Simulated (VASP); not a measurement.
# La4Si3Ru4 (a cell with a defect): single point with PBE

The system is La4Si3Ru4 (a cell with a defect).

```
Si La Ru
1.0
    -4.27951   -4.27951    0.00000
    -4.27951    4.27951    0.00000
     0.00000    0.00000   -7.19315
Si La Ru
3 4 4
Direct
  0.75594 0.99025 0.83316
  0.25871 0.49325 0.83336
  0.28812 0.96100 0.18345
  0.75550 0.08560 0.29154
  0.17086 0.49210 0.29167
  0.75090 0.49871 0.70032
  0.26477 0.98369 0.69077
  0.02169 0.22692 0.00218
  0.52648 0.72286 0.00207
  0.01970 0.74527 0.99958
  0.50329 0.22889 0.99884
```

| Quantity | Value |
| --- | --- |
| Program | VASP 6.6.1 |
| Task | single point |
| Functional | PBE |
| Potentials or basis | VASP PAW PBE potentials, release 64 (Si, La, Ru_pv) |
| Cutoff | 520 eV |
| k mesh | 2 × 2 × 2 |
| Occupations | fermi-dirac, width 0.1 eV |
| Spin | no spin polarisation |
| Dipole correction | no |
| Further INCAR settings | ALGO = Fast; EDIFF = 1e-06; NBANDS = 67 |

```json
{
  "Pressure": "-2.2 GPa",
  "Largest force": "1.305 eV/Å",
  "Band gap on the k mesh": "none (metal or under the smearing width)"
}
```

Forces in eV/Å, atoms in the order of the input:
```
Si  -0.059 -0.042 -0.046
Si   0.052 -0.036 -0.058
Si   0.016  1.099  0.704
La   0.346 -0.485 -0.081
La  -0.345 -0.433 -0.091
La  -0.005 -0.007  0.008
La  -0.001 -0.014 -0.062
Ru  -0.002 -0.122 -0.119
Ru  -0.001  0.086 -0.114
Ru   0.177 -0.016 -0.071
Ru  -0.178 -0.029 -0.070
```

Stress tensor (GPa, compression positive):
```
-1.38  0.00  0.03
 0.00 -3.30 -1.27
 0.03 -1.27 -2.02
```

Levels at points of the mesh, in eV from the Fermi level:
```
           k point  band 54  band 55  band 56  band 57  band 58  band 59
(0.00, 0.00, 0.00)    -0.26    -0.10     0.09     0.39     0.45     0.67
(0.50, 0.00, 0.00)    -0.65    -0.26    -0.08     0.12     0.31     0.59
(0.00, 0.50, 0.00)    -0.65    -0.26    -0.08     0.12     0.31     0.61
(0.50, 0.50, 0.00)    -1.02    -0.92    -0.32    -0.29    -0.20    -0.13
(0.00, 0.00, 0.50)    -0.30    -0.30    -0.12     0.14     0.45     0.64
(0.50, 0.00, 0.50)    -0.79    -0.59     0.03     0.28     0.57     0.68
(0.00, 0.50, 0.50)    -0.77    -0.58     0.06     0.26     0.56     0.65
(0.50, 0.50, 0.50)    -0.95    -0.87    -0.15     0.28     0.38     0.56
```

Run time: 15 min on 1 thread of Intel(R) Xeon(R) Platinum 8259CL CPU @ 2.50GHz (Skylake/Cascade Lake), with other jobs on the host, peak memory 0.43 GiB.

Caveat: the k mesh is coarse (spacing up to 0.52 Å⁻¹), so the values aren't converged. Spin-orbit coupling is left out, which matters for the levels of La.
